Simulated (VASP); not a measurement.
Here is the system:

```
CsF
1.0
    0.00000     2.97972     2.97972
    2.97972     0.00000     2.97972
    2.97972     2.97972     0.00000
Cs F
1 1
Direct
  0.00000   0.00000   0.00000
  0.50000   0.50000   0.50000
```

Level of theory: PBEsol GGA, VASP's PBE PAW potentials (set 64) (plane waves; VASP). Run with 520 eV cut-off, Gaussian smearing of 0.050 eV, potentials Cs_sv F.

Unless said otherwise, spin-orbit coupling is left out, though it shifts the bands of the heavy elements here.

Task: Give the energies of bands 3 to 11 at the high-symmetry points, in eV from the valence-band maximum.

Result: 
```tsv
band	Γ	X	U	L	W
3	-4.86	-6.25	-6.04	-5.77	-5.87
4	-4.86	-5.42	-5.53	-4.91	-5.87
5	-4.86	-5.42	-5.25	-4.91	-5.13
6	-0.40	-0.20	-0.52	-0.96	-0.83
7	-0.40	-0.20	-0.47	-0.86	-0.11
8	-0.40	0.00	-0.07	-0.86	-0.11
9	5.36	5.62	6.55	6.62	7.59
10	8.08	7.65	8.62	9.44	7.59
11	8.08	10.89	9.04	9.44	8.72
```

The gap is indirect, 5.36 eV, from the valence maximum at X to the conduction minimum at Γ.

Measured: gap 9.90 eV (computed value off by -4.54 eV), as given by Aguado et al., (1998), arXiv:cond-mat/9809176.

The compound is CsF in the rock salt structure. It was relaxed first.
